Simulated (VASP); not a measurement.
# VF3 (R-3c) in VASP: further runs

The runs below take VF3 through single point, with r2SCAN+U.

Everything below comes from runs of VASP 6.6.1. Logs are shortened: lines on timing, memory, paths and dates and some standing lists are left out, and cuts for length are marked.

## Step 1: The cell of the first run

It takes space group R-3c (No. 167, trigonal). Conventional cell: a = 5.137 Å, b = 5.137 Å, c = 13.356 Å, α = 90.00°, β = 90.00°, γ = 120.00°. V (site symmetry -3) has 6 F at 1.92 Å within 2.6 Å. F (site symmetry 2) has 2 V at 1.92 Å within 2.6 Å.

## Step 2: Single point, r2SCAN+U, collinear spin, antiferromagnetic start

The input, POSCAR:

```
VF3
1.0
    2.5682764000      1.4827920000      4.4520733500
   -2.5682764000      1.4827920000      4.4520733500
    0.0000000000     -2.9655939300      4.4520733500
V F
2 6
Direct
    0.0000000000      0.0000000000      0.0000000000
    0.5000000000      0.5000000000      0.5000000000
    0.6501000000      0.8499000000      0.2500000000
    0.2500000000      0.6501000000      0.8499000000
    0.8499000000      0.2500000000      0.6501000000
    0.3499000000      0.1501000000      0.7500000000
    0.7500000000      0.3499000000      0.1501000000
    0.1501000000      0.7500000000      0.3499000000
```

The input, INCAR.step1:

```
ALGO = Normal ; EDIFF = 1E-4
ENCUT = 520 ; GGA = PE
ISMEAR = -1 ; ISPIN = 2
LASPH = True ; LCHARG = False
LDAU = True ; LDAUJ = 0 0
LDAUL = 2 -1 ; LDAUTYPE = 2
LDAUU = 6.32 0 ; LMAXMIX = 4
LREAL = False ; LWAVE = True
MAGMOM = 1.6 -1.6 0 0 0 0 0 0 ; NBANDS = 48
NELM = 150 ; PREC = Accurate
SIGMA = 0.1
```

The input, INCAR.step2:

```
ALGO = Normal ; EDIFF = 1E-6
ENCUT = 520 ; ISIF = 2
ISMEAR = -1 ; ISPIN = 2
ISTART = 1 ; LASPH = True
LCHARG = False ; LDAU = True
LDAUJ = 0 0 ; LDAUL = 2 -1
LDAUPRINT = 1 ; LDAUTYPE = 2
LDAUU = 6.32 0 ; LMAXMIX = 4
LMIXTAU = True ; LORBIT = 11
LREAL = False ; LWAVE = False
MAGMOM = 1.6 -1.6 0 0 0 0 0 0 ; METAGGA = R2SCAN
NBANDS = 48 ; NELM = 150
PREC = Accurate ; SIGMA = 0.1
```

The input, KPOINTS:

```
k-points
0
Gamma
  4 4 4
```

Potentials or basis: VASP PAW PBE potentials, release 64 (V_sv, F).

The run is started by

```sh
cat potpaw_PBE.64/V_sv/POTCAR potpaw_PBE.64/F/POTCAR > POTCAR
cp INCAR.step1 INCAR
mpirun -np 1 vasp_std > vasp.out
cp INCAR.step2 INCAR
mpirun -np 1 vasp_std > vasp.out
```

OUTCAR:

```text
EDIFF = 1E-6
   ENCUT = 520
   ISIF = 2
   ISMEAR = -1
   ISPIN = 2
   ISTART = 1
   LASPH = True
   LORBIT = 11
   LREAL = False
   METAGGA = R2SCAN
   NELM = 150
   PREC = Accurate

 ion  position               nearest neighbor table
   1  0.000  0.000  0.000-   3 1.92   6 1.92   4 1.92   7 1.92   5 1.92   8 1.92
   2  0.500  0.500  0.500-   3 1.92   6 1.92   5 1.92   8 1.92   7 1.92   4 1.92
   3  0.650  0.850  0.250-   1 1.92   2 1.92
   4  0.250  0.650  0.850-   1 1.92   2 1.92
   5  0.850  0.250  0.650-   2 1.92   1 1.92
   6  0.350  0.150  0.750-   1 1.92   2 1.92
   7  0.750  0.350  0.150-   1 1.92   2 1.92
   8  0.150  0.750  0.350-   2 1.92   1 1.92

  LATTYP: Found a trigonal (rhomboedric) cell.
 ALAT       =     5.3493619148
 COS(alpha) =     0.5389908397

  Lattice vectors:

 A1 = (   2.5682764000,   1.4827920000,   4.4520733500)
 A2 = (  -2.5682764000,   1.4827920000,   4.4520733500)
 A3 = (   0.0000000000,  -2.9655939300,   4.4520733500)

Analysis of symmetry for initial positions (statically):
=====================================================================
 Subroutine PRICEL returns:
 Original cell was already a primitive cell.

 Routine SETGRP: Setting up the symmetry group for a
 trigonal (rhombohedral) supercell.

 Subroutine GETGRP returns: Found 12 space group operations
 (whereof  6 operations were pure point group operations)
 out of a pool of 12 trial point group operations.

The static configuration has the point symmetry S_6 .
 The point group associated with its full space group is D_3d.

Analysis of symmetry for dynamics (positions and initial velocities):
=====================================================================
 Subroutine PRICEL returns:
 Original cell was already a primitive cell.

 Routine SETGRP: Setting up the symmetry group for a
 trigonal (rhombohedral) supercell.

 Subroutine GETGRP returns: Found 12 space group operations
 (whereof  6 operations were pure point group operations)
 out of a pool of 12 trial point group operations.

The dynamic configuration has the point symmetry S_6 .
 The point group associated with its full space group is D_3d.

Analysis of structural, dynamic, and magnetic symmetry:
=====================================================================
 Subroutine PRICEL returns:
 Original cell was already a primitive cell.

 Routine SETGRP: Setting up the symmetry group for a
 trigonal (rhombohedral) supercell.

 Subroutine GETGRP returns: Found 12 space group operations
 (whereof  6 operations were pure point group operations)
 out of a pool of 12 trial point group operations.

The overall configuration has the point symmetry S_6 .
 The point group associated with its full space group is D_3d.

 Subroutine INISYM returns: Found 12 space group operations
 (whereof  6 operations are pure point group operations),
 and found     1 'primitive' translations

----------------------------------------------------------------------------------------

                                     Primitive cell

  volume of cell :     101.7271

  direct lattice vectors                    reciprocal lattice vectors
     2.568276400  1.482792000  4.452073350     0.194683096  0.112400320  0.074871566
    -2.568276400  1.482792000  4.452073350    -0.194683096  0.112400320  0.074871566
     0.000000000 -2.965593930  4.452073350     0.000000000 -0.224800639  0.074871316

  length of vectors
     5.349361915  5.349361915  5.349364866     0.236941113  0.236941113  0.236941008

  position of ions in fractional coordinates (direct lattice)
     0.000000000  0.000000000  0.000000000
     0.500000000  0.500000000  0.500000000
     0.650100000  0.849900000  0.250000000
     0.250000000  0.650100000  0.849900000
[... 131 lines left out ...]

  0.0731  0.0434  0.0000 -0.0342  0.0000
  0.0434  0.1139  0.0000 -0.0000 -0.0342
  0.0000  0.0000  0.0430 -0.0000 -0.0000
 -0.0342 -0.0000 -0.0000  0.1139 -0.0434
  0.0000 -0.0342 -0.0000 -0.0434  0.0731

 occupancies and eigenvectors

  o =  0.0346  v =  0.0000  0.0000  0.0000  0.0000  0.0000 -0.7276  0.2350  0.0000 -0.5211 -0.3792      0.0000  0.0000  0.0000  0.0000  0.0000  0.0000  0.0000  0.0000  0.0000  0.0000
  o =  0.0346  v =  0.0000  0.0000  0.0000  0.0000  0.0000  0.3792 -0.5211 -0.0000 -0.2350 -0.7276      0.0000  0.0000  0.0000  0.0000  0.0000  0.0000  0.0000  0.0000  0.0000  0.0000
  o =  0.0430  v =  0.0000  0.0000  0.0000  0.0000  0.0000  0.0000 -0.0000  1.0000  0.0000 -0.0000      0.0000  0.0000  0.0000  0.0000  0.0000  0.0000  0.0000  0.0000  0.0000  0.0000
  o =  0.0527  v =  0.0000 -0.0000  1.0000  0.0000 -0.0000  0.0000  0.0000  0.0000  0.0000  0.0000      0.0000  0.0000  0.0000  0.0000  0.0000  0.0000  0.0000  0.0000  0.0000  0.0000
  o =  0.1524  v =  0.0000  0.0000  0.0000  0.0000  0.0000  0.2146  0.7123  0.0000  0.4072 -0.5298      0.0000  0.0000  0.0000  0.0000  0.0000  0.0000  0.0000  0.0000  0.0000  0.0000
  o =  0.1524  v =  0.0000  0.0000  0.0000  0.0000  0.0000 -0.5298 -0.4072 -0.0000  0.7123 -0.2146      0.0000  0.0000  0.0000  0.0000  0.0000  0.0000  0.0000  0.0000  0.0000  0.0000
  o =  0.1658  v = -0.2905 -0.6151 -0.0000 -0.3498  0.6441  0.0000  0.0000  0.0000  0.0000  0.0000      0.0000  0.0000  0.0000  0.0000  0.0000  0.0000  0.0000  0.0000  0.0000  0.0000
  o =  0.1658  v = -0.6441 -0.3498 -0.0000  0.6151 -0.2905  0.0000  0.0000  0.0000  0.0000  0.0000      0.0000  0.0000  0.0000  0.0000  0.0000  0.0000  0.0000  0.0000  0.0000  0.0000
  o =  0.9644  v = -0.6171  0.2941  0.0000 -0.6425 -0.3463  0.0000  0.0000  0.0000  0.0000  0.0000      0.0000  0.0000  0.0000  0.0000  0.0000  0.0000  0.0000  0.0000  0.0000  0.0000
  o =  0.9644  v =  0.3463 -0.6425 -0.0000 -0.2941 -0.6171  0.0000  0.0000  0.0000  0.0000  0.0000      0.0000  0.0000  0.0000  0.0000  0.0000  0.0000  0.0000  0.0000  0.0000  0.0000

atom =   2  type =  1  l = 2

 onsite density matrix

spin component  1

  0.0731 -0.0434 -0.0000 -0.0342 -0.0000
 -0.0434  0.1139  0.0000  0.0000 -0.0342
 -0.0000  0.0000  0.0430  0.0000 -0.0000
 -0.0342  0.0000  0.0000  0.1139  0.0434
 -0.0000 -0.0342 -0.0000  0.0434  0.0731

spin component  2

  0.5657  0.3226  0.0000  0.2352  0.0000
  0.3226  0.5645  0.0000  0.0000  0.2352
  0.0000  0.0000  0.0527 -0.0000  0.0000
  0.2352  0.0000 -0.0000  0.5645 -0.3226
  0.0000  0.2352  0.0000 -0.3226  0.5657

 occupancies and eigenvectors

  o =  0.0346  v = -0.7276 -0.2350 -0.0000 -0.5211  0.3792  0.0000  0.0000  0.0000  0.0000  0.0000      0.0000  0.0000  0.0000  0.0000  0.0000  0.0000  0.0000  0.0000  0.0000  0.0000
  o =  0.0346  v =  0.3792  0.5211  0.0000 -0.2350  0.7276  0.0000  0.0000  0.0000  0.0000  0.0000      0.0000  0.0000  0.0000  0.0000  0.0000  0.0000  0.0000  0.0000  0.0000  0.0000
  o =  0.0430  v = -0.0000 -0.0000  1.0000 -0.0000 -0.0000  0.0000  0.0000  0.0000  0.0000  0.0000      0.0000  0.0000  0.0000  0.0000  0.0000  0.0000  0.0000  0.0000  0.0000  0.0000
  o =  0.0527  v =  0.0000  0.0000  0.0000  0.0000  0.0000 -0.0000 -0.0000  1.0000 -0.0000 -0.0000      0.0000  0.0000  0.0000  0.0000  0.0000  0.0000  0.0000  0.0000  0.0000  0.0000
  o =  0.1524  v =  0.2146 -0.7123 -0.0000  0.4072  0.5298  0.0000  0.0000  0.0000  0.0000  0.0000      0.0000  0.0000  0.0000  0.0000  0.0000  0.0000  0.0000  0.0000  0.0000  0.0000
  o =  0.1524  v = -0.5298  0.4072  0.0000  0.7123  0.2146  0.0000  0.0000  0.0000  0.0000  0.0000      0.0000  0.0000  0.0000  0.0000  0.0000  0.0000  0.0000  0.0000  0.0000  0.0000
  o =  0.1658  v =  0.0000  0.0000  0.0000  0.0000  0.0000 -0.2905  0.6151  0.0000 -0.3498 -0.6441      0.0000  0.0000  0.0000  0.0000  0.0000  0.0000  0.0000  0.0000  0.0000  0.0000
  o =  0.1658  v =  0.0000  0.0000  0.0000  0.0000  0.0000 -0.6441  0.3498  0.0000  0.6151  0.2905      0.0000  0.0000  0.0000  0.0000  0.0000  0.0000  0.0000  0.0000  0.0000  0.0000
  o =  0.9644  v =  0.0000  0.0000  0.0000  0.0000  0.0000 -0.6171 -0.2941 -0.0000 -0.6425  0.3463      0.0000  0.0000  0.0000  0.0000  0.0000  0.0000  0.0000  0.0000  0.0000  0.0000
  o =  0.9644  v =  0.0000  0.0000  0.0000  0.0000  0.0000  0.3463  0.6425  0.0000 -0.2941  0.6171      0.0000  0.0000  0.0000  0.0000  0.0000  0.0000  0.0000  0.0000  0.0000  0.0000

 number of electron      67.9999960 magnetization      -0.0000000

 Free energy of the ion-electron system (eV)
  ---------------------------------------------------
  ext. energy  EPLUGINS =         0.00000000
  ---------------------------------------------------
  free energy    TOTEN  =       -67.42034445 eV

  energy without entropy =      -67.42034445  energy(sigma->0) =      -67.42034445

 E-fermi :   1.5241     XC(G=0): -10.1059

 val. band max:       -0.7959656528   @ k =   0.5000   0.5000   0.0000
 cond. band min:       4.5564658524   @ k =   0.0000   0.0000   0.0000
 fundamental gap:      5.3524315052
 Fermi energy:         1.5241479351

 spin component 1

 k-point     1 :       0.0000    0.0000    0.0000
  band No.  band energies     occupation
      1     -66.9071      1.00000
      2     -64.6124      1.00000
      3     -39.7785      1.00000
      4     -39.6643      1.00000
      5     -39.6643      1.00000
      6     -37.9554      1.00000
[... 626 lines left out ...]
     45      14.4453      0.00000
     46      14.6185      0.00000
 Fermi energy:         1.5241479351

 spin component 2

 k-point     1 :       0.0000    0.0000    0.0000
  band No.  band energies     occupation
      1     -66.9071      1.00000
      2     -64.6124      1.00000
      3     -39.7785      1.00000
      4     -39.6643      1.00000
      5     -39.6643      1.00000
      6     -37.9554      1.00000
[... 626 lines left out ...]
     45      14.4453      0.00000
     46      14.6185      0.00000
 [bands above 46 left out]

------------------------ aborting loop because EDIFF is reached ----------------------------------------

  FORCE on cell =-STRESS in cart. coord.  units (eV):
  Direction    XX          YY          ZZ          XY          YZ          ZX
  --------------------------------------------------------------------------------------
  -------------------------------------------------------------------------------------
  Total        7.7778808      7.7778833      7.5805548     -0.0000000     -0.0000056      0.0000000
  in kB      122.4997888    122.4998283    119.3919514     -0.0000000     -0.0000888      0.0000000
  external PRESSURE =     121.4638562 kB  Pullay stress =       0.0000000 kB

 VOLUME and BASIS-vectors are now :
 -----------------------------------------------------------------------------
  energy-cutoff  :      520.00
  volume of cell :      101.73
      direct lattice vectors                 reciprocal lattice vectors
     2.568276400  1.482792000  4.452073350     0.194683096  0.112400320  0.074871566
    -2.568276400  1.482792000  4.452073350    -0.194683096  0.112400320  0.074871566
     0.000000000 -2.965593930  4.452073350     0.000000000 -0.224800639  0.074871316

 POSITION                                       TOTAL-FORCE (eV/Angst)
 -----------------------------------------------------------------------------------
      0.00000      0.00000      0.00000         0.000000     -0.000000      0.000000
      0.00000     -0.00000      6.67811         0.000000     -0.000000      0.000000
     -0.51314      1.48279      7.79113        -0.539063     -0.000000     -0.000000
     -1.02757     -1.18580      7.79113         0.269532     -0.466842      0.000000
      1.54071     -0.29701      7.79113         0.269532      0.466842      0.000000
      0.51314     -1.48280      5.56509         0.539063     -0.000000     -0.000000
      1.02757      1.18579      5.56509        -0.269532      0.466842      0.000000
     -1.54071      0.29700      5.56509        -0.269532     -0.466842      0.000000
 -----------------------------------------------------------------------------------
    total drift:                               -0.000000      0.000000      0.000000

  FREE ENERGIE OF THE ION-ELECTRON SYSTEM (eV)
  ---------------------------------------------------
  free  energy   TOTEN  =       -67.4203444490 eV

  energy  without entropy=      -67.4203444488  energy(sigma->0) =      -67.42034445

 total charge

# of ion       s       p       d       tot
------------------------------------------
    1        2.205   6.234   2.705  11.143
    2        2.205   6.234   2.705  11.143
    3        1.741   4.447   0.000   6.188
    4        1.741   4.447   0.000   6.188
    5        1.741   4.447   0.000   6.188
    6        1.741   4.447   0.000   6.188
    7        1.741   4.447   0.000   6.188
    8        1.741   4.447   0.000   6.188
--------------------------------------------------
tot         14.856  39.149   5.409  59.414

 magnetization (x)

# of ion       s       p       d       tot
------------------------------------------
    1        0.012   0.012   1.892   1.916
    2       -0.012  -0.012  -1.892  -1.916
    3        0.000   0.000   0.000   0.000
    4        0.000   0.000   0.000   0.000
    5        0.000   0.000   0.000   0.000
    6        0.000   0.000   0.000   0.000
    7        0.000   0.000   0.000   0.000
    8        0.000   0.000   0.000   0.000
--------------------------------------------------
tot          0.000   0.000  -0.000  -0.000
```

Run time: 10 min. Hardware: 1 thread of Intel Xeon 6975P-C (Granite Rapids), shared host; peak memory 0.36 GiB.

Results:

* Free energy: -67.4203 eV
* Pressure: 12.1 GPa
* Largest force: 0.539 eV/Å
* Band gap on the k mesh: 5.35 eV (least direct gap 5.54 eV)
* Net moment: 0.00 μB per cell
* Site moments: V +1.92, -1.92; F +0.00 μB
* Valence electrons inside the program's atomic spheres: V 11.14; F 6.19

Forces on the atoms (eV/Å):
```
V    0.000  0.000  0.000
V    0.000  0.000  0.000
F   -0.539  0.000  0.000
F    0.270 -0.467  0.000
F    0.270  0.467  0.000
F    0.539  0.000  0.000
F   -0.270  0.467  0.000
F   -0.270 -0.467  0.000
```

Stress tensor (GPa, compression positive):
```
12.25  0.00  0.00
 0.00 12.25  0.00
 0.00  0.00 11.94
```

Eigenvalues of the final occupation matrices:
```tsv
site	spin	trace	eigenvalues
site 1 d	1	2.31	0.05 0.17 0.17 0.96 0.96
site 1 d	2	0.42	0.03 0.03 0.04 0.15 0.15
site 2 d	1	0.42	0.03 0.03 0.04 0.15 0.15
site 2 d	2	2.31	0.05 0.17 0.17 0.96 0.96
```

Caveat: the cell stands under pressure; the PAW data sets were made with another functional, which shifts forces and pressure a little. The state reached can hang on the start; a lower one may exist.

## Step 3: Single point, r2SCAN+U, collinear spin, antiferromagnetic start

POSCAR is that of step 2.

The input, INCAR.step1:

```
PREC = Accurate
ENCUT = 520
ISMEAR = -1
SIGMA = 0.1
LREAL = F
LASPH = T
NELM = 150
ISPIN = 2
MAGMOM = 1.6 -1.6 0 0 0 0 0 0
LMAXMIX = 4
LDAU = T
LDAUTYPE = 2
LDAUL = 2 -1
LDAUU = 8 0
LDAUJ = 0 0
NBANDS = 48
GGA = PE
ALGO = Normal
EDIFF = 1E-4
LWAVE = T
LCHARG = F
```

The input, INCAR.step2:

```
PREC = Accurate
ENCUT = 520
EDIFF = 1E-7
ISMEAR = -1
SIGMA = 0.1
LREAL = F
LASPH = T
NELM = 150
ALGO = Normal
ISIF = 2
LWAVE = F
LCHARG = F
ISPIN = 2
MAGMOM = 1.6 -1.6 0 0 0 0 0 0
LORBIT = 11
LMAXMIX = 4
LDAU = T
LDAUTYPE = 2
LDAUL = 2 -1
LDAUU = 8 0
LDAUJ = 0 0
LDAUPRINT = 1
METAGGA = R2SCAN
LMIXTAU = T
NBANDS = 48
ISTART = 1
```

The input, KPOINTS:

```
Automatic mesh
0
Gamma
  4 4 4
```

Potentials or basis: VASP PAW PBE potentials, release 64 (V_sv, F).

The run is started by

```sh
cat potpaw_PBE.64/V_sv/POTCAR potpaw_PBE.64/F/POTCAR > POTCAR
cp INCAR.step1 INCAR
mpirun -np 1 vasp_std > vasp.out
cp INCAR.step2 INCAR
mpirun -np 1 vasp_std > vasp.out
```

Wall time 11 min (1 thread of Intel Xeon 6975P-C (Granite Rapids), shared host); peak memory 0.35 GiB.

The run converged. Its results:

* Free energy: -66.1826 eV
* Pressure: 14.5 GPa
* Largest force: 0.632 eV/Å
* Band gap on the k mesh: 6.35 eV (least direct gap 6.53 eV)
* Net moment: 0.00 μB per cell
* Site moments: V +1.93, -1.93; F +0.00 μB
* Valence electrons inside the program's atomic spheres: V 11.11; F 6.20

Forces on the atoms (eV/Å):
```
V    0.000  0.000  0.000
V    0.000  0.000  0.000
F   -0.632  0.000  0.000
F    0.316 -0.548  0.000
F    0.316  0.548  0.000
F    0.632  0.000  0.000
F   -0.316  0.548  0.000
F   -0.316 -0.548  0.000
```

Stress tensor (GPa, compression positive):
```
14.61  0.00  0.00
 0.00 14.61  0.00
 0.00  0.00 14.29
```

Levels at points of the mesh, in eV from the valence-band top:
Spin up:
| k point | band 30 | band 31 | band 32 | band 33 | band 34 | band 35 | band 36 | band 37 | band 38 | band 39 |
| --- | --- | --- | --- | --- | --- | --- | --- | --- | --- | --- |
| (0.00, 0.00, 0.00) | -1.13 | -0.88 | -0.88 | -0.68 | -0.68 | 6.35 | 7.49 | 7.49 | 8.16 | 8.51 |
| (0.50, 0.00, 0.00) | -1.10 | -1.03 | -1.01 | -0.44 | -0.12 | 6.59 | 7.91 | 8.16 | 8.26 | 9.11 |
| (0.50, 0.50, 0.00) | -1.22 | -1.21 | -0.91 | -0.42 | 0.00 | 6.53 | 7.51 | 7.80 | 8.09 | 9.08 |
| (0.50, 0.50, 0.50) | -1.19 | -1.09 | -1.09 | -0.22 | -0.22 | 6.59 | 7.91 | 8.21 | 8.21 | 9.21 |
Spin down:
```tsv
k point	band 31	band 32	band 33	band 34	band 35	band 36	band 37	band 38
(0.00, 0.00, 0.00)	-0.88	-0.88	-0.68	-0.68	6.35	7.49	7.49	8.16
(0.50, 0.00, 0.00)	-1.03	-1.01	-0.44	-0.12	6.59	7.91	8.16	8.26
(0.50, 0.50, 0.00)	-1.21	-0.91	-0.42	0.00	6.53	7.51	7.80	8.09
(0.50, 0.50, 0.50)	-1.09	-1.09	-0.22	-0.22	6.59	7.91	8.21	8.21
```

Eigenvalues of the final occupation matrices:
```csv
site,spin,trace,eigenvalues
site 1 d,1,2.30,0.05 0.16 0.16 0.97 0.97
site 1 d,2,0.39,0.03 0.03 0.04 0.14 0.14
site 2 d,1,0.39,0.03 0.03 0.04 0.14 0.14
site 2 d,2,2.30,0.05 0.16 0.16 0.97 0.97
```

Caveat: the cell stands under pressure; the PAW data sets were made with another functional, which shifts forces and pressure a little. The state reached can hang on the start; a lower one may exist.
